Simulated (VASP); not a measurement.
# Si (a cell with a defect) in VASP: notebook

The runs below take Si (a cell with a defect) through single point, with PBE, LDA.

Program: VASP 6.6.1. These are calculated values, not measurements. Logs are shortened: lines on timing, memory, paths and dates and some standing lists are left out, and cuts for length are marked.

### 1 The cell of the first run

The cell holds a defect, 29 atoms: a = 9.474 Å, b = 9.474 Å, c = 9.474 Å, α = 109.47°, β = 109.47°, γ = 109.47°.

### 2 Single point, PBE

INCAR reads:

```
PREC     = Accurate       # precision mode
ENCUT    = 400            # plane-wave cutoff, eV
EDIFF    = 1E-6           # SCF threshold, eV
ISMEAR   = 0              # smearing method
SIGMA    = 0.01           # smearing width, eV
LREAL    = False          # projectors in reciprocal space
LASPH    = True           # aspherical terms in the spheres
NELM     = 120            # most SCF steps
ALGO     = Normal         # electronic algorithm
ISIF     = 2              # what is computed and relaxed
LWAVE    = False          # write WAVECAR
LCHARG   = True           # write CHGCAR
GGA      = PE             # functional
LELF     = True           # ELF
LVHAR    = True         
NBANDS   = 78             # bands
NELECT   = 114.0        
GGA_COMPAT= False
```

KPOINTS reads:

```
Automatic mesh
0
Gamma
  1 1 1
  0.25 0.25 0.25
```

POSCAR reads:

```
Si
1.0
   -5.4697269702      5.4697269702      5.4697269702
    5.4697269702     -5.4697269702      5.4697269702
    5.4697269702      5.4697269702     -5.4697269702
Si
29
Direct
    0.0018996151      0.0012265662      0.2494168038
    0.0062289624      0.2538099365      0.0065925549
   -0.0071404365      0.5016175150      0.7471688445
    0.0054337926      0.7476873753      0.4997609264
    0.2544677970      0.0053528620      0.0065692529
    0.2525242700      0.2515767752      0.7501291723
    0.2549765133      0.7444752663      0.2523743027
    0.5024756920     -0.0081091051      0.7472409689
    0.5238050885      0.5229824170      0.2927904610
    0.4994592287      0.7469757504     -0.0069870673
    0.7485284454      0.0046855237      0.4998744221
    0.7453020959      0.2542029702      0.2523203849
    0.7476427588      0.4983655783     -0.0071889502
    0.7303889246      0.7295363366      0.7062796758
    0.0002890555     -0.0006212681      0.4997662910
   -0.0034368149      0.2519611902      0.2563895433
    0.0003442747      0.4995571994     -0.0002497791
   -0.0018602380      0.7525218022      0.7485484643
    0.2524907666     -0.0043923475      0.2563112168
    0.2679912027      0.2672474854      0.0304932169
    0.2400063328      0.4952782528      0.7429996044
    0.2497538543      0.7415834628      0.4998416569
    0.5004861411     -0.0002718812     -0.0001519682
    0.4960773418      0.2389306002      0.7427320082
    0.5045876850      0.7486998791      0.2510307977
    0.7533811557     -0.0027103709      0.7485185066
    0.7424739302      0.2489080256      0.4998409033
    0.7495418190      0.5038122019      0.2510501644
    0.7372620465      0.7364091109     -0.0309638268
```

Potentials or basis: VASP PAW PBE potentials, release 64 (Si).

Launch:

```console
$ cat potpaw_PBE.64/Si/POTCAR > POTCAR
$ mpirun -np 1 vasp_std > vasp.out
```

OUTCAR:

```text
PREC = Accurate
   ENCUT = 400
   EDIFF = 1E-6
   ISMEAR = 0
   LREAL = False
   LASPH = True
   NELM = 120
   ISIF = 2
   GGA = PE
   NELECT = 114.0

 ion  position               nearest neighbor table
   1  0.002  0.001  0.249-  19 2.37  16 2.37  15 2.38  29 2.56
   2  0.006  0.254  0.007-  17 2.37  20 2.37  16 2.40  26 2.42
   3  0.993  0.502  0.747-  18 2.36  27 2.37  21 2.38  17 2.38
   4  0.005  0.748  0.500-  22 2.33  28 2.37  18 2.37  15 2.40
   5  0.254  0.005  0.007-  20 2.37  23 2.37  19 2.40  18 2.42
   6  0.253  0.252  0.750-  24 2.37  21 2.37  15 2.38  20 2.56
   7  0.255  0.744  0.252-  25 2.36  22 2.37  19 2.38  17 2.38
   8  0.502  0.992  0.747-  26 2.36  22 2.37  24 2.38  23 2.38
   9  0.524  0.523  0.293-  28 2.35  25 2.35  20 2.44
  10  0.499  0.747  0.993-  29 2.37  23 2.37  21 2.40  25 2.42
  11  0.749  0.005  0.500-  27 2.33  26 2.37  25 2.37  15 2.40
  12  0.745  0.254  0.252-  28 2.36  27 2.37  16 2.38  23 2.38
  13  0.748  0.498  0.993-  17 2.37  29 2.37  24 2.40  28 2.42
  14  0.730  0.730  0.706-  18 2.35  26 2.35  29 2.45
  15  0.000  0.999  0.500-   1 2.38   6 2.38   4 2.40  11 2.40
  16  0.997  0.252  0.256-   1 2.37  12 2.38   2 2.40
  17  0.000  0.500  1.000-   2 2.37  13 2.37   7 2.38   3 2.38
  18  0.998  0.753  0.749-  14 2.35   3 2.36   4 2.37   5 2.42
  19  0.252  0.996  0.256-   1 2.37   7 2.38   5 2.40
  20  0.268  0.267  0.030-   2 2.37   5 2.37   9 2.44   6 2.56
  21  0.240  0.495  0.743-   6 2.37   3 2.38  10 2.40
  22  0.250  0.742  0.500-   4 2.33   8 2.37   7 2.37
  23  0.500  1.000  1.000-   5 2.37  10 2.37  12 2.38   8 2.38
  24  0.496  0.239  0.743-   6 2.37   8 2.38  13 2.40
  25  0.505  0.749  0.251-   9 2.35   7 2.36  11 2.37  10 2.42
  26  0.753  0.997  0.749-  14 2.35   8 2.36  11 2.37   2 2.42
  27  0.742  0.249  0.500-  11 2.33   3 2.37  12 2.37
  28  0.750  0.504  0.251-   9 2.35  12 2.36   4 2.37  13 2.42
  29  0.737  0.736  0.969-  10 2.37  13 2.37  14 2.45   1 2.56

  LATTYP: Found a body centered cubic cell.
 ALAT       =    10.9394539404

  Lattice vectors:

 A1 = (  -5.4697269702,   5.4697269702,   5.4697269702)
 A2 = (   5.4697269702,  -5.4697269702,   5.4697269702)
 A3 = (   5.4697269702,   5.4697269702,  -5.4697269702)

Analysis of symmetry for initial positions (statically):
=====================================================================
 Subroutine PRICEL returns:
 Original cell was already a primitive cell.

 Routine SETGRP: Setting up the symmetry group for a
 body centered cubic supercell.

[... 152 lines left out ...]
   IBRION =     -1    ionic relax: 0-MD 1-quasi-New 2-CG
   NFREE  =      0    steps in history (QN), initial steepest desc. (CG)
   ISIF   =      2    stress and relaxation
   ISYM   =      2    0-nonsym 1-usesym 2-fastsym
   POTIM  = 0.5000    time-step for ionic-motion
   TEBEG  =    0.0;   TEEND  =   0.0 temperature during run
   PSTRESS=    0.0 pullay stress
   NELECT =     114.0000    total number of electrons
   NUPDOWN=      -1.0000    fix difference up-down
   EMIN   =  10.00;   EMAX   =-10.00  energy-range for DOS
   EFERMI =   0.00;   METHOD = LEGACY
   ISMEAR =     0;   SIGMA  =   0.01  broadening in eV -4-tet -1-fermi 0-gaus
   EFERMI_NEDOS =   21; number of points for ismear=-14 and -15
   IALGO  =     38    algorithm
   IMIX   =      4    mixing-type and parameters
     AMIX     =   0.40;   BMIX     =  1.00
     AMIX_MAG =   1.60;   BMIX_MAG =  1.00
  volume/ion in A,a.u.               =      22.57       152.32
  Fermi-wavevector in a.u.,A,eV,Ry     =   0.914234  1.727652 11.372079  0.835824
  Thomas-Fermi vector in A             =   2.038838
   LORBIT       =      0    0 simple, 1 ext, 2 COOP (PROOUT), +10 PAW based schemes
   GGA     = PE    functional components
   LHFCALC =     F    Hartree Fock is set to
   AEXX    =    0.0000 exact exchange contribution
   IVDW    =     0    specifies the selected vdW correction
   LEPSILON=     F    determine dielectric tensor
   LRPA    =     F    only Hartree local field effects (RPA)
 non-spin polarized calculation
 Gauss-broadening in eV      SIGMA  =   0.01
  energy-cutoff  :      400.00
  volume of cell :      654.57
 maximum number of plane-waves:     11872
 NGX is ok and might be reduce to    64
   NGX = 31   NGY = 31   NGZ = 31

 number of electron     113.9999997 magnetization

 Free energy of the ion-electron system (eV)
  ---------------------------------------------------
  ext. energy  EPLUGINS =         0.00000000
  ---------------------------------------------------
  free energy    TOTEN  =      -158.51034234 eV

  energy without entropy =     -158.51034234  energy(sigma->0) =     -158.51034234

 E-fermi :   4.0843     XC(G=0):  -8.8502

 val. band max:        4.0160609114   @ k =   0.2500   0.2500   0.2500
 cond. band min:       4.8345145223   @ k =   0.2500   0.2500   0.2500
 fundamental gap:      0.8184536109
 Fermi energy:         4.0842558273

 k-point     1 :       0.2500    0.2500    0.2500
  band No.  band energies     occupation
      1      -6.1597      2.00000
      2      -6.1462      2.00000
      3      -6.1011      2.00000
      4      -5.6703      2.00000
      5      -4.4035      2.00000
      6      -4.3925      2.00000
[... 61 lines left out ...]
     68       6.5096      0.00000
     69       6.5787      0.00000
 [bands above 69 left out]

------------------------ aborting loop because EDIFF is reached ----------------------------------------

  FORCE on cell =-STRESS in cart. coord.  units (eV):
  Direction    XX          YY          ZZ          XY          YZ          ZX
  --------------------------------------------------------------------------------------
  -------------------------------------------------------------------------------------
  Total      -31.0594731    -31.0405803    -24.9878426    -12.7513704      0.0274292      0.0171873
  in kB      -76.0234772    -75.9772339    -61.1621027    -31.2112028      0.0671377      0.0420689
  external PRESSURE =     -71.0542713 kB  Pullay stress =       0.0000000 kB

 VOLUME and BASIS-vectors are now :
 -----------------------------------------------------------------------------
  energy-cutoff  :      400.00
  volume of cell :      654.57
      direct lattice vectors                 reciprocal lattice vectors
    -5.469726970  5.469726970  5.469726970     0.000000000  0.091412241  0.091412241
     5.469726970 -5.469726970  5.469726970     0.091412241  0.000000000  0.091412241
     5.469726970  5.469726970 -5.469726970     0.091412241  0.091412241  0.000000000

 POSITION                                       TOTAL-FORCE (eV/Angst)
 -----------------------------------------------------------------------------------
      1.36056      1.36792     -1.34714        -0.013033     -0.008554     -0.004519
      1.39026     -1.31814      1.38628        -0.000793     -0.007353     -0.006125
      1.39985      6.77377      4.08757         0.012725      0.002660     -0.004015
      6.79348     -1.32637      1.38581         0.006109      0.003255     -0.000507
     -1.32666      1.39852      1.38522        -0.005685      0.004849      0.006718
      4.09782      4.10818     -1.34571         0.006331      0.003491     -0.006056
[... 21 lines left out ...]
      0.02910      2.71725      5.48233        -0.005629     -0.003006      0.002714
      5.29570      5.30503      2.76022        -0.000785      0.005087      0.003023
 -----------------------------------------------------------------------------------
    total drift:                               -0.000183      0.000146     -0.000110

  FREE ENERGIE OF THE ION-ELECTRON SYSTEM (eV)
  ---------------------------------------------------
  free  energy   TOTEN  =      -158.5103423355 eV

  energy  without entropy=     -158.5103423355  energy(sigma->0) =     -158.51034234
```

It took 2.5 min on 1 thread of Intel Xeon 8481C, shared host; peak memory 0.54 GiB.

Results:

| Quantity | Value |
| --- | --- |
| Free energy | -158.5103 eV |
| Largest force | 0.016 eV/Å |

Forces in eV/Å, atoms in the order of the input:
```
Si  -0.013 -0.009 -0.005
Si  -0.001 -0.007 -0.006
Si   0.013  0.003 -0.004
Si   0.006  0.003 -0.001
Si  -0.006  0.005  0.007
Si   0.006  0.003 -0.006
Si  -0.007 -0.002 -0.003
Si   0.000  0.006  0.003
Si   0.009  0.008 -0.001
Si   0.009 -0.010  0.000
Si  -0.014  0.007  0.002
Si   0.005  0.000 -0.002
Si   0.004  0.002  0.001
Si   0.001  0.000 -0.004
Si   0.011 -0.003 -0.006
Si   0.002 -0.001 -0.004
Si  -0.003 -0.001  0.010
Si  -0.010  0.000  0.005
Si  -0.003  0.002 -0.002
Si  -0.014 -0.004 -0.001
Si   0.004  0.002 -0.003
Si   0.005 -0.007  0.008
Si  -0.006 -0.003 -0.011
Si   0.002  0.003 -0.003
Si   0.004  0.000  0.005
Si   0.007 -0.002  0.001
Si  -0.005  0.002  0.014
Si  -0.006 -0.003  0.003
Si  -0.001  0.005  0.003
```

Caveat: the k points lie up to 0.81 Å⁻¹ apart, too coarse for converged energies, forces and pressures; the cell carries a net charge on a neutralising background, which shifts energy and pressure; the cell is charged against a uniform background, so pressure and absolute levels hang on convention.

### 3 Single point, LDA

INCAR reads:

```
SYSTEM = Si
  PREC = Accurate
  ENCUT = 400
  EDIFF = 1E-6
  ISMEAR = -1
  SIGMA = 0.01
  LREAL = .FALSE.
  LASPH = .TRUE.
  NELM = 120
  ALGO = Normal
  ISIF = 2
  LWAVE = .FALSE.
  LCHARG = .FALSE.
  NELECT = 114.0
  NBANDS = 78
  GGA_COMPAT = .FALSE.
```

KPOINTS is that of step 2.

POSCAR is that of step 2.

Potentials or basis: VASP PAW LDA potentials, release 64 (Si).

Launch:

```console
$ cat potpaw_LDA.64/Si/POTCAR > POTCAR
$ mpirun -np 1 vasp_std > vasp.out
```

Run time: 2.2 min. Hardware: 1 thread of Intel Xeon 8481C, shared host; peak memory 0.38 GiB.

Results (log left out):

```yaml
Free_energy: -172.9373 eV
Largest_force: 0.140 eV/Å
```

Forces in eV/Å, atoms in the order of the input:
```
Si   0.000  0.004  0.009
Si  -0.007 -0.013  0.006
Si   0.013  0.011  0.003
Si  -0.004  0.013 -0.005
Si  -0.011 -0.001  0.018
Si  -0.006 -0.009  0.007
Si  -0.008 -0.010  0.005
Si   0.008  0.007  0.010
Si  -0.065 -0.066  0.096
Si   0.014 -0.004  0.012
Si  -0.004 -0.003 -0.003
Si  -0.003 -0.001  0.005
Si   0.009  0.008  0.013
Si   0.075  0.074  0.093
Si   0.011 -0.003 -0.002
Si  -0.058 -0.065 -0.075
Si  -0.003 -0.001  0.009
Si  -0.021 -0.016 -0.009
Si  -0.068 -0.058 -0.074
Si  -0.008  0.001 -0.037
Si   0.068  0.062 -0.075
Si   0.076 -0.078  0.070
Si  -0.006 -0.003 -0.010
Si   0.062  0.067 -0.075
Si   0.015  0.016 -0.009
Si  -0.009 -0.013 -0.013
Si  -0.075  0.073  0.076
Si   0.011  0.008 -0.011
Si  -0.006 -0.001 -0.034
```

Levels at points of the mesh, in eV from the Fermi level:
```tsv
k point	band 55	band 56	band 57	band 58	band 59	band 60
(0.25, 0.25, 0.25)	-0.32	-0.31	-0.27	0.52	0.82	0.87
```

Caveat: the k points lie up to 0.81 Å⁻¹ apart, too coarse for converged energies, forces and pressures; the cell carries a net charge on a neutralising background, which shifts energy and pressure; the cell is charged against a uniform background, so pressure and absolute levels hang on convention.

### 4 Single point, PBE

INCAR reads:

```
PREC = Accurate ; ENCUT = 400
EDIFF = 1E-6 ; ISMEAR = -1
SIGMA = 0.01 ; LREAL = F
LASPH = T ; NELM = 120
ALGO = Normal ; ISIF = 2
LWAVE = F ; LCHARG = T
GGA = PE ; LELF = T
LVHAR = T ; NELECT = 114.0
NBANDS = 78 ; GGA_COMPAT = F
```

KPOINTS reads:

```
regular mesh
0
Gamma
  1 1 1
```

POSCAR is that of step 3.

Potentials or basis: VASP PAW PBE potentials, release 64 (Si).

Launch:

```console
$ cat potpaw_PBE.64/Si/POTCAR > POTCAR
$ mpirun -np 1 vasp_gam > vasp.out
```

It took 85 s on 1 thread of Intel Xeon (Emerald Rapids), shared host; peak memory 0.52 GiB.

The run converged. Its results:

```yaml
Free_energy: -158.2806 eV
Largest_force: 0.391 eV/Å
```

Forces on the atoms (eV/Å):
```
Si   0.059  0.065 -0.377
Si   0.021 -0.071  0.037
Si   0.093  0.148  0.133
Si  -0.057  0.067  0.200
Si  -0.069  0.027  0.049
Si  -0.065 -0.069 -0.379
Si  -0.087 -0.148  0.133
Si   0.145  0.087  0.139
Si   0.107  0.105 -0.148
Si   0.072 -0.033  0.043
Si   0.051 -0.056  0.203
Si  -0.141 -0.080  0.134
Si  -0.019  0.065  0.044
Si  -0.095 -0.095 -0.153
Si   0.011 -0.003  0.338
Si   0.246  0.023  0.054
Si  -0.003 -0.001 -0.083
Si  -0.048  0.007  0.051
Si   0.021  0.246  0.055
Si  -0.075 -0.065 -0.013
Si  -0.020 -0.240  0.054
Si  -0.010  0.008 -0.304
Si  -0.005 -0.003 -0.103
Si  -0.241 -0.021  0.055
Si   0.041 -0.006  0.050
Si   0.014 -0.040  0.047
Si   0.010 -0.013 -0.298
Si  -0.011  0.034  0.048
Si   0.058  0.063 -0.011
```

Levels at points of the mesh, in eV from the Fermi level:
```
           k point  band 54  band 55  band 56  band 57  band 58  band 59  band 60  band 61
(0.00, 0.00, 0.00)    -0.94    -0.55    -0.33    -0.22     0.22     0.62     0.88     0.89
```

Caveat: the k points lie up to 0.81 Å⁻¹ apart, too coarse for converged energies, forces and pressures; the cell carries a net charge on a neutralising background, which shifts energy and pressure; the cell is charged against a uniform background, so pressure and absolute levels hang on convention.

(Part 1 of 2 ends here.)
